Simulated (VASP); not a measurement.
# PdPt in VASP: a series of runs, part 2 of 2

VASP 6.6.1. The steps go on from the part before.

## 3. Single point, PBE

Contents of INCAR:

```
  ALGO = Normal
  DIPOL = 0.5 0.5 0.500
  EDIFF = 1E-6
  ENCUT = 520
  GGA = PE
  IDIPOL = 3
  ISIF = 2
  ISMEAR = -1
  LASPH = True
  LCHARG = False
  LDIPOL = True
  LREAL = False
  LWAVE = False
  NBANDS = 39
  NELM = 80
  PREC = Accurate
  SIGMA = 0.05
```

Contents of KPOINTS:

```
k-points
0
Gamma
  8 8 1
```

Contents of POSCAR:

```
PdPt
1.0
    2.7668025956      0.0000000000      0.0000000000
   -1.3834012978      2.3961213350      0.0000000000
    0.0000000000      0.0000000000     26.4009171702
Pt Pd
3 3
Direct
    0.3333333333      0.6666666667      0.2840810397
    0.0000000000      0.0000000000      0.4568162079
    0.6666666666      0.3333333333      0.6295513762
    0.6666666667      0.3333333333      0.3704486238
    0.3333333333      0.6666666667      0.5431837921
    0.0000000000      0.0000000000      0.7159189603
```

Potentials or basis: VASP PAW PBE potentials, release 64 (Pt, Pd).

Started as:

```
> cat potpaw_PBE.64/Pt/POTCAR potpaw_PBE.64/Pd/POTCAR > POTCAR
> mpirun -np 1 vasp_std > vasp.out
```

OUTCAR:

```text
EDIFF = 1E-6
   ENCUT = 520
   GGA = PE
   ISIF = 2
   ISMEAR = -1
   LASPH = True
   LREAL = False
   NELM = 80
   PREC = Accurate

 ion  position               nearest neighbor table
   1  0.333  0.667  0.284-   4 2.78   4 2.78   4 2.78
   2  0.000  0.000  0.457-   4 2.78   4 2.78   4 2.78   5 2.78   5 2.78   5 2.78
   3  0.667  0.333  0.630-   5 2.78   6 2.78   6 2.78   5 2.78   5 2.78   6 2.78
   4  0.667  0.333  0.370-   1 2.78   2 2.78   1 2.78   2 2.78   2 2.78   1 2.78
   5  0.333  0.667  0.543-   3 2.78   3 2.78   3 2.78   2 2.78   2 2.78   2 2.78
   6  0.000  0.000  0.716-   3 2.78   3 2.78   3 2.78

  LATTYP: Found a hexagonal cell.
 ALAT       =     2.7668025956
 C/A-ratio  =     9.5420313730

  Lattice vectors:

 A1 = (   2.7668025956,   0.0000000000,   0.0000000000)
 A2 = (  -1.3834012978,   2.3961213350,   0.0000000000)
 A3 = (   0.0000000000,   0.0000000000,  26.4009171702)

Analysis of symmetry for initial positions (statically):
=====================================================================
 Subroutine PRICEL returns:
 Original cell was already a primitive cell.

 Routine SETGRP: Setting up the symmetry group for a
 hexagonal supercell.

 Subroutine GETGRP returns: Found  6 space group operations
 (whereof  6 operations were pure point group operations)
 out of a pool of 24 trial point group operations.

The static configuration has the point symmetry C_3v.

Analysis of symmetry for dynamics (positions and initial velocities):
=====================================================================
 Subroutine PRICEL returns:
 Original cell was already a primitive cell.

 Routine SETGRP: Setting up the symmetry group for a
 hexagonal supercell.

 Subroutine GETGRP returns: Found  6 space group operations
 (whereof  6 operations were pure point group operations)
 out of a pool of 24 trial point group operations.

The dynamic configuration has the point symmetry C_3v.

 Subroutine INISYM returns: Found  6 space group operations
 (whereof  6 operations are pure point group operations),
 and found     1 'primitive' translations

----------------------------------------------------------------------------------------

                                     Primitive cell

  volume of cell :     175.0274

  direct lattice vectors                    reciprocal lattice vectors
     2.766802596  0.000000000  0.000000000     0.361428026  0.208670568  0.000000000
    -1.383401298  2.396121335  0.000000000     0.000000000  0.417341136  0.000000000
     0.000000000  0.000000000 26.400917170     0.000000000  0.000000000  0.037877472

  length of vectors
     2.766802596  2.766802596 26.400917170     0.417341136  0.417341136  0.037877472

  position of ions in fractional coordinates (direct lattice)
     0.333333333  0.666666667  0.284081040
     0.000000000  0.000000000  0.456816208
     0.666666667  0.333333333  0.629551376
     0.666666667  0.333333333  0.370448624
     0.333333333  0.666666667  0.543183792
     0.000000000  0.000000000  0.715918960

  ion indices of the primitive-cell ions
   primitive index   ion index
                 1           1
                 2           2
                 3           3
                 4           4
                 5           5
[... 40 lines left out ...]
   k-points           NKPTS =     10   k-points in BZ     NKDIM =     10   number of bands    NBANDS=     39
   number of dos      NEDOS =    301   number of ions     NIONS =      6
   total plane-waves  NPLWV = 112896
   dimension x,y,z NGX =    24 NGY =   24 NGZ =  196
   dimension x,y,z NGXF=    48 NGYF=   48 NGZF=  392
   ions per type =               3   3
   NGX,Y,Z   is equivalent  to a cutoff of  14.42, 14.42, 12.34 a.u.
   NGXF,Y,Z  is equivalent  to a cutoff of  28.84, 28.84, 24.68 a.u.
 SYSTEM =  unknown system
   PREC   = accura    normal or accurate (medium, high low for compatibility)
   ISTART =      0    job   : 0-new  1-cont  2-samecut
   ICHARG =      2    charge: 1-file 2-atom 10-const
   ISPIN  =      1    spin polarized calculation?
   LNONCOLLINEAR =      F non collinear calculations
   LSORBIT =      F    spin-orbit coupling
   LASPH  =      T    aspherical Exc in radial PAW
   ENCUT  =  520.0 eV  38.22 Ry    6.18 a.u.   5.14  5.14 49.09*2*pi/ulx,y,z
   NELM   =     80;   NELMIN=  2; NELMDL= -5     # of ELM steps
   EDIFF  = 0.1E-05   stopping-criterion for ELM
   LREAL  =      F    real-space projection
   EDIFFG = 0.1E-04   stopping-criterion for IOM
   NSW    =      0    number of steps for IOM
   IBRION =     -1    ionic relax: 0-MD 1-quasi-New 2-CG
   NFREE  =      0    steps in history (QN), initial steepest desc. (CG)
   ISIF   =      2    stress and relaxation
   ISYM   =      2    0-nonsym 1-usesym 2-fastsym
   POTIM  = 0.5000    time-step for ionic-motion
   TEBEG  =    0.0;   TEEND  =   0.0 temperature during run
   PSTRESS=    0.0 pullay stress
   NELECT =      60.0000    total number of electrons
   NUPDOWN=      -1.0000    fix difference up-down
   EMIN   =  10.00;   EMAX   =-10.00  energy-range for DOS
   EFERMI =   0.00;   METHOD = LEGACY
   ISMEAR =    -1;   SIGMA  =   0.05  broadening in eV -4-tet -1-fermi 0-gaus
   EFERMI_NEDOS =   21; number of points for ismear=-14 and -15
   IALGO  =     38    algorithm
   IMIX   =      4    mixing-type and parameters
     AMIX     =   0.40;   BMIX     =  1.00
     AMIX_MAG =   1.60;   BMIX_MAG =  1.00
  volume/ion in A,a.u.               =      29.17       196.86
  Fermi-wavevector in a.u.,A,eV,Ry     =   1.145750  2.165154 17.860958  1.312743
  Thomas-Fermi vector in A             =   2.282437
   LORBIT       =      0    0 simple, 1 ext, 2 COOP (PROOUT), +10 PAW based schemes
   GGA     = PE    functional components
   LHFCALC =     F    Hartree Fock is set to
   AEXX    =    0.0000 exact exchange contribution
   IVDW    =     0    specifies the selected vdW correction
   LEPSILON=     F    determine dielectric tensor
   LRPA    =     F    only Hartree local field effects (RPA)
 non-spin polarized calculation
  energy-cutoff  :      520.00
  volume of cell :      175.03
 maximum number of plane-waves:      4737
 NGX is ok and might be reduce to    24
   NGX = 11   NGY = 11   NGZ = 99

 dipolmoment           0.000000      0.000000      0.005159 electrons x Angstroem

 number of electron      60.0000003 magnetization

 dipolmoment           0.000000      0.000000     -0.018180 electrons x Angstroem

 Free energy of the ion-electron system (eV)
  ---------------------------------------------------
  ext. energy  EPLUGINS =         0.00000000
  ---------------------------------------------------
  free energy    TOTEN  =       -32.93394032 eV

  energy without entropy =      -32.82077845  energy(sigma->0) =      -32.87735938

 E-fermi :   2.7258     XC(G=0):  -7.5648

 val. band max:        2.7203924045   @ k =   0.1250  -0.0000   0.0000
 cond. band min:       2.7338003825   @ k =   0.5000  -0.0000   0.0000
 fundamental gap:      0.0134079780
 Fermi energy:         2.7258360801

 k-point     1 :       0.0000    0.0000    0.0000
  band No.  band energies     occupation
      1      -5.9258      2.00000
      2      -5.4284      2.00000
      3      -4.7942      2.00000
      4      -3.2038      2.00000
      5      -2.9720      2.00000
      6      -2.5881      2.00000
[... 409 lines left out ...]
     38       9.9008      0.00000
     39      10.6623      0.00000

------------------------ aborting loop because EDIFF is reached ----------------------------------------

 vacuum level on the upper side and lower side of the slab       (xc-potential included)        -0.617        -0.109

  FORCE on cell =-STRESS in cart. coord.  units (eV):
  Direction    XX          YY          ZZ          XY          YZ          ZX
  --------------------------------------------------------------------------------------
  -------------------------------------------------------------------------------------
  Total       -0.2669951     -0.2669951      1.5381516      0.0000000      0.0000000      0.0000000
  in kB       -2.4440378     -2.4440378     14.0800345      0.0000000      0.0000000      0.0000000
  external PRESSURE =       3.0639863 kB  Pullay stress =       0.0000000 kB

 VOLUME and BASIS-vectors are now :
 -----------------------------------------------------------------------------
  energy-cutoff  :      520.00
  volume of cell :      175.03
      direct lattice vectors                 reciprocal lattice vectors
     2.766802596  0.000000000  0.000000000     0.361428026  0.208670568  0.000000000
    -1.383401298  2.396121335  0.000000000     0.000000000  0.417341136  0.000000000
     0.000000000  0.000000000 26.400917170     0.000000000  0.000000000  0.037877472

 POSITION                                       TOTAL-FORCE (eV/Angst)
 -----------------------------------------------------------------------------------
     -0.00000      1.59741      7.50000        -0.000000     -0.000000     -0.225261
      0.00000      0.00000     12.06037         0.000000     -0.000000     -0.018783
      1.38340      0.79871     16.62073         0.000000      0.000000     -0.147831
      1.38340      0.79871      9.78018        -0.000000      0.000000      0.153943
     -0.00000      1.59741     14.34055        -0.000000     -0.000000      0.008125
      0.00000      0.00000     18.90092        -0.000000      0.000000      0.229808
 -----------------------------------------------------------------------------------
    total drift:                                0.000000      0.000000     -0.000144

  FREE ENERGIE OF THE ION-ELECTRON SYSTEM (eV)
  ---------------------------------------------------
  free  energy   TOTEN  =       -32.9339403198 eV

  energy  without entropy=      -32.8207784464  energy(sigma->0) =      -32.87735938

 vacuum level on the upper side and lower side of the slab         7.532         8.039
```

Run time: 2.1 min. Hardware: 1 thread of Intel Xeon Platinum 8488C (Sapphire Rapids), shared host; peak memory 0.35 GiB.

What came out:

```
Free energy            : -32.9339 eV
Largest force          : 0.230 eV/Å
Band gap on the k mesh : none (metal or under the smearing width)
```

Forces on the atoms (eV/Å):
```
Pt   0.000  0.000 -0.225
Pt   0.000  0.000 -0.019
Pt   0.000  0.000 -0.148
Pd   0.000  0.000  0.154
Pd   0.000  0.000  0.008
Pd   0.000  0.000  0.230
```

## 4. Single point, PBE+U

Changes to INCAR since step 3:

```diff
@@ -10,3 +10,10 @@
   LCHARG = False
+  LDAU = True
+  LDAUJ = 0 0
+  LDAUL = 2 2
+  LDAUPRINT = 1
+  LDAUTYPE = 2
+  LDAUU = 2 2
   LDIPOL = True
+  LMAXMIX = 4
   LREAL = False
```

KPOINTS is that of step 3.

POSCAR is that of step 3.

Started as:

```
> cat potpaw_PBE.64/Pt/POTCAR potpaw_PBE.64/Pd/POTCAR > POTCAR
> mpirun -np 1 vasp_std > vasp.out
```

It took 2.2 min on 1 thread of Intel Xeon Platinum 8488C (Sapphire Rapids), shared host; peak memory 0.35 GiB.

It converged, with:

```yaml
Free_energy: -24.9183 eV
Largest_force: 0.195 eV/Å
Band_gap_on_the_k_mesh: none (metal or under the smearing width)
```

Forces on the atoms (eV/Å):
```
Pt   0.000  0.000 -0.090
Pt   0.000  0.000 -0.019
Pt   0.000  0.000 -0.190
Pd   0.000  0.000  0.195
Pd   0.000  0.000  0.004
Pd   0.000  0.000  0.100
```

Levels at points of the mesh, in eV from the Fermi level:
```csv
k point,band 27,band 28,band 29,band 30,band 31,band 32,band 33,band 34
"(0.00, 0.00, 0.00)",-1.20,-1.20,-1.04,-0.77,-0.77,-0.34,-0.34,-0.11
"(0.50, 0.00, 0.00)",0.16,0.37,0.44,0.68,1.42,2.41,3.09,3.45
```

Eigenvalues of the final occupation matrices:
| site | spin | trace | eigenvalues |
| --- | --- | --- | --- |
| site 1 d | 1 | 4.11 | 0.75 0.75 0.83 0.88 0.88 |
| site 1 d | 2 | 4.11 | 0.75 0.75 0.83 0.88 0.88 |
| site 2 d | 1 | 4.11 | 0.78 0.79 0.79 0.87 0.87 |
| site 2 d | 2 | 4.11 | 0.78 0.79 0.79 0.87 0.87 |
| site 3 d | 1 | 4.11 | 0.77 0.79 0.79 0.88 0.88 |
| site 3 d | 2 | 4.11 | 0.77 0.79 0.79 0.88 0.88 |
| site 4 d | 1 | 4.36 | 0.84 0.86 0.86 0.90 0.90 |
| site 4 d | 2 | 4.36 | 0.84 0.86 0.86 0.90 0.90 |
| site 5 d | 1 | 4.36 | 0.84 0.84 0.86 0.91 0.91 |
| site 5 d | 2 | 4.36 | 0.84 0.84 0.86 0.91 0.91 |
| site 6 d | 1 | 4.38 | 0.84 0.84 0.89 0.91 0.91 |
| site 6 d | 2 | 4.38 | 0.84 0.84 0.89 0.91 0.91 |

Caveat: U without spin polarisation on a metal has little footing; the U is typed as a test and isn't derived for this compound. The run has no spin-orbit coupling, so splittings on Pt are missing.

## 5. Summary

```csv
task,level,potentials or basis,U,cell,k mesh,cutoff (eV),smearing,gap on the mesh (eV),largest force (eV/Å)
atomic charges,PBE+MBD,"VASP PAW PBE potentials, release 64 (Pt_GW, Pd_GW)",-,"the (0 0 1) slab of PdPt, cut from the database cell, not relaxed",11 × 11 × 1,550,gaussian 0.05 eV,none,0.28
single point,PBE,"VASP PAW PBE potentials, release 64 (Pt, Pd)",-,as given,8 × 8 × 1,520,fermi-dirac 0.05 eV,none,0.23
single point,PBE+U,"VASP PAW PBE potentials, release 64 (Pt, Pd)","Pd d U = 2 eV, Pt d U = 2 eV",as given,8 × 8 × 1,520,fermi-dirac 0.05 eV,none,0.20
```

Alike in all rows: no spin polarisation.

Caveats: U without spin polarisation on a metal has little footing (some runs); the U is typed as a test and isn't derived for this compound (some runs).

Total energies depend on the potentials used, so only differences within one code and one set of settings carry meaning.
